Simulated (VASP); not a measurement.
# BePd (Pm-3m) in VASP: single point with r2SCAN

Aim: the single point of BePd with r2SCAN.

All numbers are computed with VASP 6.6.1; they aren't measurements. Logs are shortened: lines on timing, memory, paths and dates and some standing lists are left out, and cuts for length are marked.

### 1 The cell of the first run

It takes space group Pm-3m (No. 221, cubic). Conventional cell: a = 2.840 Å, b = 2.840 Å, c = 2.840 Å, α = 90.00°, β = 90.00°, γ = 90.00°. Be (site symmetry m-3m) has 8 Pd at 2.46 Å and 6 Be at 2.84 Å within 3.2 Å. Within 3.2 Å of Pd (site symmetry m-3m) lie 8 Be at 2.46 Å and 6 Pd at 2.84 Å.

### 2 Single point, r2SCAN

Contents of POSCAR:

```
BePd
1.0
    2.8395995500      0.0000000000      0.0000000000
    0.0000000000      2.8395995500      0.0000000000
    0.0000000000      0.0000000000      2.8395995500
Be Pd
1 1
Direct
    0.0000000000      0.0000000000      0.0000000000
    0.5000000000      0.5000000000      0.5000000000
```

Contents of INCAR.step1:

```
SYSTEM = BePd
PREC     = Accurate       ! precision mode
ENCUT    = 520            ! plane-wave cutoff, eV
ISMEAR   = -1             ! smearing method
SIGMA    = 0.1            ! smearing width, eV
LREAL    = .FALSE.        ! projectors in reciprocal space
LASPH    = .TRUE.         ! aspherical terms in the spheres
NELM     = 80             ! most SCF steps
NBANDS   = 13             ! bands
GGA      = PE             ! functional
ALGO     = Normal         ! electronic algorithm
EDIFF    = 1E-4           ! SCF threshold, eV
LWAVE    = .TRUE.         ! write WAVECAR
LCHARG   = .FALSE.        ! write CHGCAR
```

Contents of INCAR.step2:

```
SYSTEM = BePd
PREC     = Accurate       ! precision mode
ENCUT    = 520            ! plane-wave cutoff, eV
EDIFF    = 1E-6           ! SCF threshold, eV
ISMEAR   = -1             ! smearing method
SIGMA    = 0.1            ! smearing width, eV
LREAL    = .FALSE.        ! projectors in reciprocal space
LASPH    = .TRUE.         ! aspherical terms in the spheres
NELM     = 80             ! most SCF steps
ALGO     = Normal         ! electronic algorithm
ISIF     = 2              ! what is computed and relaxed
LWAVE    = .FALSE.        ! write WAVECAR
LCHARG   = .FALSE.        ! write CHGCAR
METAGGA  = R2SCAN         ! meta-GGA
LMIXTAU  = .TRUE.       
NBANDS   = 13             ! bands
ISTART   = 1
```

Contents of KPOINTS:

```
regular mesh
0
G
  12 12 12
  0 0 0
```

Potentials or basis: VASP PAW PBE potentials, release 64 (Be, Pd).

Started as:

```console
> cat potpaw_PBE.64/Be/POTCAR potpaw_PBE.64/Pd/POTCAR > POTCAR
> cp INCAR.step1 INCAR
> mpirun -np 1 vasp_std > vasp.out
> cp INCAR.step2 INCAR
> mpirun -np 1 vasp_std > vasp.out
```

OUTCAR:

```text
SYSTEM = BePd
   PREC = Accurate
   ENCUT = 520
   EDIFF = 1E-6
   ISMEAR = -1
   LREAL = .FALSE.
   LASPH = .TRUE.
   NELM = 80
   ISIF = 2
   METAGGA = R2SCAN
   ISTART = 1

 ion  position               nearest neighbor table
   1  0.000  0.000  0.000-   2 2.46   2 2.46   2 2.46   2 2.46   2 2.46   2 2.46   2 2.46   2 2.46

   2  0.500  0.500  0.500-   1 2.46   1 2.46   1 2.46   1 2.46   1 2.46   1 2.46   1 2.46   1 2.46

  LATTYP: Found a simple cubic cell.
 ALAT       =     2.8395995500

  Lattice vectors:

 A1 = (   2.8395995500,   0.0000000000,   0.0000000000)
 A2 = (   0.0000000000,   2.8395995500,   0.0000000000)
 A3 = (   0.0000000000,   0.0000000000,   2.8395995500)

Analysis of symmetry for initial positions (statically):
=====================================================================
 Subroutine PRICEL returns:
 Original cell was already a primitive cell.

 Routine SETGRP: Setting up the symmetry group for a
 simple cubic supercell.

 Subroutine GETGRP returns: Found 48 space group operations
 (whereof 48 operations were pure point group operations)
 out of a pool of 48 trial point group operations.

The static configuration has the point symmetry O_h .

Analysis of symmetry for dynamics (positions and initial velocities):
=====================================================================
 Subroutine PRICEL returns:
 Original cell was already a primitive cell.

 Routine SETGRP: Setting up the symmetry group for a
 simple cubic supercell.

 Subroutine GETGRP returns: Found 48 space group operations
 (whereof 48 operations were pure point group operations)
 out of a pool of 48 trial point group operations.

The dynamic configuration has the point symmetry O_h .

 Subroutine INISYM returns: Found 48 space group operations
 (whereof 48 operations are pure point group operations),
 and found     1 'primitive' translations

----------------------------------------------------------------------------------------

                                     Primitive cell

  volume of cell :      22.8966

  direct lattice vectors                    reciprocal lattice vectors
     2.839599550  0.000000000  0.000000000     0.352162332  0.000000000  0.000000000
     0.000000000  2.839599550  0.000000000     0.000000000  0.352162332  0.000000000
     0.000000000  0.000000000  2.839599550     0.000000000  0.000000000  0.352162332

  length of vectors
     2.839599550  2.839599550  2.839599550     0.352162332  0.352162332  0.352162332

  position of ions in fractional coordinates (direct lattice)
     0.000000000  0.000000000  0.000000000
     0.500000000  0.500000000  0.500000000

  ion indices of the primitive-cell ions
   primitive index   ion index
                 1           1
                 2           2

----------------------------------------------------------------------------------------

 KPOINTS: regular mesh

Automatic generation of k-mesh.
 Grid dimensions read from file:
 generate k-points for:   12   12   12

 Generating k-lattice:

  Cartesian coordinates                     Fractional coordinates (reciprocal lattice)
     0.029346861  0.000000000  0.000000000     0.083333333  0.000000000  0.000000000
     0.000000000  0.029346861  0.000000000     0.000000000  0.083333333  0.000000000
     0.000000000  0.000000000  0.029346861     0.000000000  0.000000000  0.083333333

  Length of vectors
     0.029346861  0.029346861  0.029346861

  Shift w.r.t. Gamma in fractional coordinates (k-lattice)
     0.000000000  0.000000000  0.000000000

 Subroutine IBZKPT returns following result:
 ===========================================

 Found     84 irreducible k-points:

 Following reciprocal coordinates:
            Coordinates               Weight
  0.000000  0.000000  0.000000      1.000000
  0.083333  0.000000  0.000000      6.000000
  0.166667  0.000000  0.000000      6.000000
  0.250000  0.000000  0.000000      6.000000
  0.333333  0.000000  0.000000      6.000000
  0.416667  0.000000  0.000000      6.000000
[... 16 lines left out ...]
  0.333333  0.333333  0.000000     12.000000
  0.416667  0.333333  0.000000     24.000000
 [... further k-points ...]
   k-points           NKPTS =     84   k-points in BZ     NKDIM =     84   number of bands    NBANDS=     13
   number of dos      NEDOS =    301   number of ions     NIONS =      2
   total plane-waves  NPLWV =  13824
   dimension x,y,z NGX =    24 NGY =   24 NGZ =   24
   dimension x,y,z NGXF=    48 NGYF=   48 NGZF=   48
   ions per type =               1   1
   NGX,Y,Z   is equivalent  to a cutoff of  14.05, 14.05, 14.05 a.u.
   NGXF,Y,Z  is equivalent  to a cutoff of  28.10, 28.10, 28.10 a.u.
 SYSTEM =  BePd
   PREC   = accura    normal or accurate (medium, high low for compatibility)
   ISTART =      1    job   : 0-new  1-cont  2-samecut
   ICHARG =      0    charge: 1-file 2-atom 10-const
   ISPIN  =      1    spin polarized calculation?
   LNONCOLLINEAR =      F non collinear calculations
   LSORBIT =      F    spin-orbit coupling
   LASPH  =      T    aspherical Exc in radial PAW
   ENCUT  =  520.0 eV  38.22 Ry    6.18 a.u.   5.28  5.28  5.28*2*pi/ulx,y,z
   NELM   =     80;   NELMIN=  2; NELMDL=  0     # of ELM steps
   EDIFF  = 0.1E-05   stopping-criterion for ELM
   LREAL  =      F    real-space projection
   EDIFFG = 0.1E-04   stopping-criterion for IOM
   NSW    =      0    number of steps for IOM
   IBRION =     -1    ionic relax: 0-MD 1-quasi-New 2-CG
   NFREE  =      0    steps in history (QN), initial steepest desc. (CG)
   ISIF   =      2    stress and relaxation
   ISYM   =      2    0-nonsym 1-usesym 2-fastsym
   POTIM  = 0.5000    time-step for ionic-motion
   TEBEG  =    0.0;   TEEND  =   0.0 temperature during run
   PSTRESS=    0.0 pullay stress
   NELECT =      12.0000    total number of electrons
   NUPDOWN=      -1.0000    fix difference up-down
   EMIN   =  10.00;   EMAX   =-10.00  energy-range for DOS
   EFERMI =   0.00;   METHOD = LEGACY
   ISMEAR =    -1;   SIGMA  =   0.10  broadening in eV -4-tet -1-fermi 0-gaus
   EFERMI_NEDOS =   21; number of points for ismear=-14 and -15
   IALGO  =     38    algorithm
   IMIX   =      4    mixing-type and parameters
     AMIX     =   0.40;   BMIX     =  1.00
     AMIX_MAG =   1.60;   BMIX_MAG =  1.00
  volume/ion in A,a.u.               =      11.45        77.26
  Fermi-wavevector in a.u.,A,eV,Ry     =   1.319912  2.494271 23.703613  1.742166
  Thomas-Fermi vector in A             =   2.449776
   LORBIT       =      0    0 simple, 1 ext, 2 COOP (PROOUT), +10 PAW based schemes
   METAGGA = R2SCAN    functional components
   LHFCALC =     F    Hartree Fock is set to
   AEXX    =    0.0000 exact exchange contribution
   IVDW    =     0    specifies the selected vdW correction
   LEPSILON=     F    determine dielectric tensor
   LRPA    =     F    only Hartree local field effects (RPA)
 non-spin polarized calculation
  energy-cutoff  :      520.00
  volume of cell :       22.90
 maximum number of plane-waves:       630
 NGX is ok and might be reduce to    24
   NGX = 11   NGY = 11   NGZ = 11

 number of electron      11.9999997 magnetization

 Free energy of the ion-electron system (eV)
  ---------------------------------------------------
  ext. energy  EPLUGINS =         0.00000000
  ---------------------------------------------------
  free energy    TOTEN  =       -28.46194100 eV

  energy without entropy =      -28.43684788  energy(sigma->0) =      -28.44939444

 E-fermi :   9.4186     XC(G=0): -13.2897

 val. band max:        9.3827966264   @ k =   0.5000   0.0000   0.0000
 cond. band min:       9.4250381975   @ k =   0.4167   0.4167   0.0833
 fundamental gap:      0.0422415711
 Fermi energy:         9.4186001661

 k-point     1 :       0.0000    0.0000    0.0000
  band No.  band energies     occupation
      1      -0.6136      2.00000
      2       3.8001      2.00000
      3       3.8001      2.00000
      4       7.0079      2.00000
      5       7.0079      2.00000
      6       7.0079      2.00000
      7      15.2565      0.00000
      8      15.2565      0.00000
      9      15.2565      0.00000
     10      23.9662      0.00000
     11      23.9662      0.00000
     12      26.9300      0.00000
     13      30.4698      0.00000

 k-point     2 :       0.0833    0.0000    0.0000
  band No.  band energies     occupation
      1      -0.4747      2.00000
      2       3.8317      2.00000
      3       3.8672      2.00000
      4       6.8792      2.00000
      5       6.8792      2.00000
      6       7.0172      2.00000
      7      14.6786      0.00000
      8      15.5138      0.00000
      9      15.5138      0.00000
     10      23.7638      0.00000
     11      24.5082      0.00000
     12      27.0581      0.00000
     13      30.4708      0.00000

 k-point     3 :       0.1667    0.0000    0.0000
  band No.  band energies     occupation
      1      -0.0735      2.00000
      2       3.9195      2.00000
      3       4.0503      2.00000
      4       6.5538      2.00000
      5       6.5538      2.00000
      6       7.0429      2.00000
      7      13.3625      0.00000
      8      16.2250      0.00000
      9      16.2250      0.00000
     10      23.2279      0.00000
     11      25.3256      0.00000
     12      27.7245      0.00000
     13      30.4800      0.00000
[... 305 lines left out ...]
 k-point    23 :       0.3333    0.3333    0.0000
  band No.  band energies     occupation
      1       2.5846      2.00000
      2       3.9195      2.00000
      3       5.6657      2.00000
      4       5.9347      2.00000
      5       6.0463      2.00000
      6       6.2416      2.00000
      7      10.4715      0.00005
      8      15.1347      0.00000
      9      18.9733      0.00000
     10      19.2082      0.00000
     11      25.6540      0.00000
     12      27.6690      0.00000
     13      28.7620      0.00000

 k-point    24 :       0.4167    0.3333    0.0000
  band No.  band energies     occupation
      1       2.7172      2.00000
      2       3.9981      2.00000
      3       5.8179      2.00000
      4       5.9264      2.00000
      5       6.2404      2.00000
      6       6.6716      2.00000
      7       9.6197      0.23612
      8      15.5182      0.00000
      9      17.6077      0.00000
     10      19.2897      0.00000
     11      25.5917      0.00000
     12      27.2174      0.00000
     13      29.0715      0.00000

 [... further k-points ...]
[... 5 lines left out ...]
  --------------------------------------------------------------------------------------
  -------------------------------------------------------------------------------------
  Total       -0.6389139     -0.6389139     -0.6389139     -0.0000000     -0.0000000     -0.0000000
  in kB      -44.7076280    -44.7076280    -44.7076280     -0.0000000     -0.0000000     -0.0000000
  external PRESSURE =     -44.7076280 kB  Pullay stress =       0.0000000 kB

 VOLUME and BASIS-vectors are now :
 -----------------------------------------------------------------------------
  energy-cutoff  :      520.00
  volume of cell :       22.90
      direct lattice vectors                 reciprocal lattice vectors
     2.839599550  0.000000000  0.000000000     0.352162332  0.000000000  0.000000000
     0.000000000  2.839599550  0.000000000     0.000000000  0.352162332  0.000000000
     0.000000000  0.000000000  2.839599550     0.000000000  0.000000000  0.352162332

 POSITION                                       TOTAL-FORCE (eV/Angst)
 -----------------------------------------------------------------------------------
      0.00000      0.00000      0.00000         0.000000      0.000000      0.000000
      1.41980      1.41980      1.41980         0.000000      0.000000      0.000000
 -----------------------------------------------------------------------------------
    total drift:                                0.000000     -0.000000     -0.000000

  FREE ENERGIE OF THE ION-ELECTRON SYSTEM (eV)
  ---------------------------------------------------
  free  energy   TOTEN  =       -28.4619410010 eV

  energy  without entropy=      -28.4368478805  energy(sigma->0) =      -28.44939444
```

Wall time 45 s (1 thread of Intel Xeon Platinum 8259CL at 2.50GHz (Skylake/Cascade Lake), shared host); peak memory 0.16 GiB.

What came out:

| Item | Value |
| --- | --- |
| Free energy | -28.4619 eV |
| Pressure | -4.5 GPa |
| Band gap on the k mesh | zero (band 6 reaches 14.43 eV, above the bottom of band 7 at 8.07 eV) |

Caveat: the PAW data sets were made with another functional, which shifts forces and pressure a little.
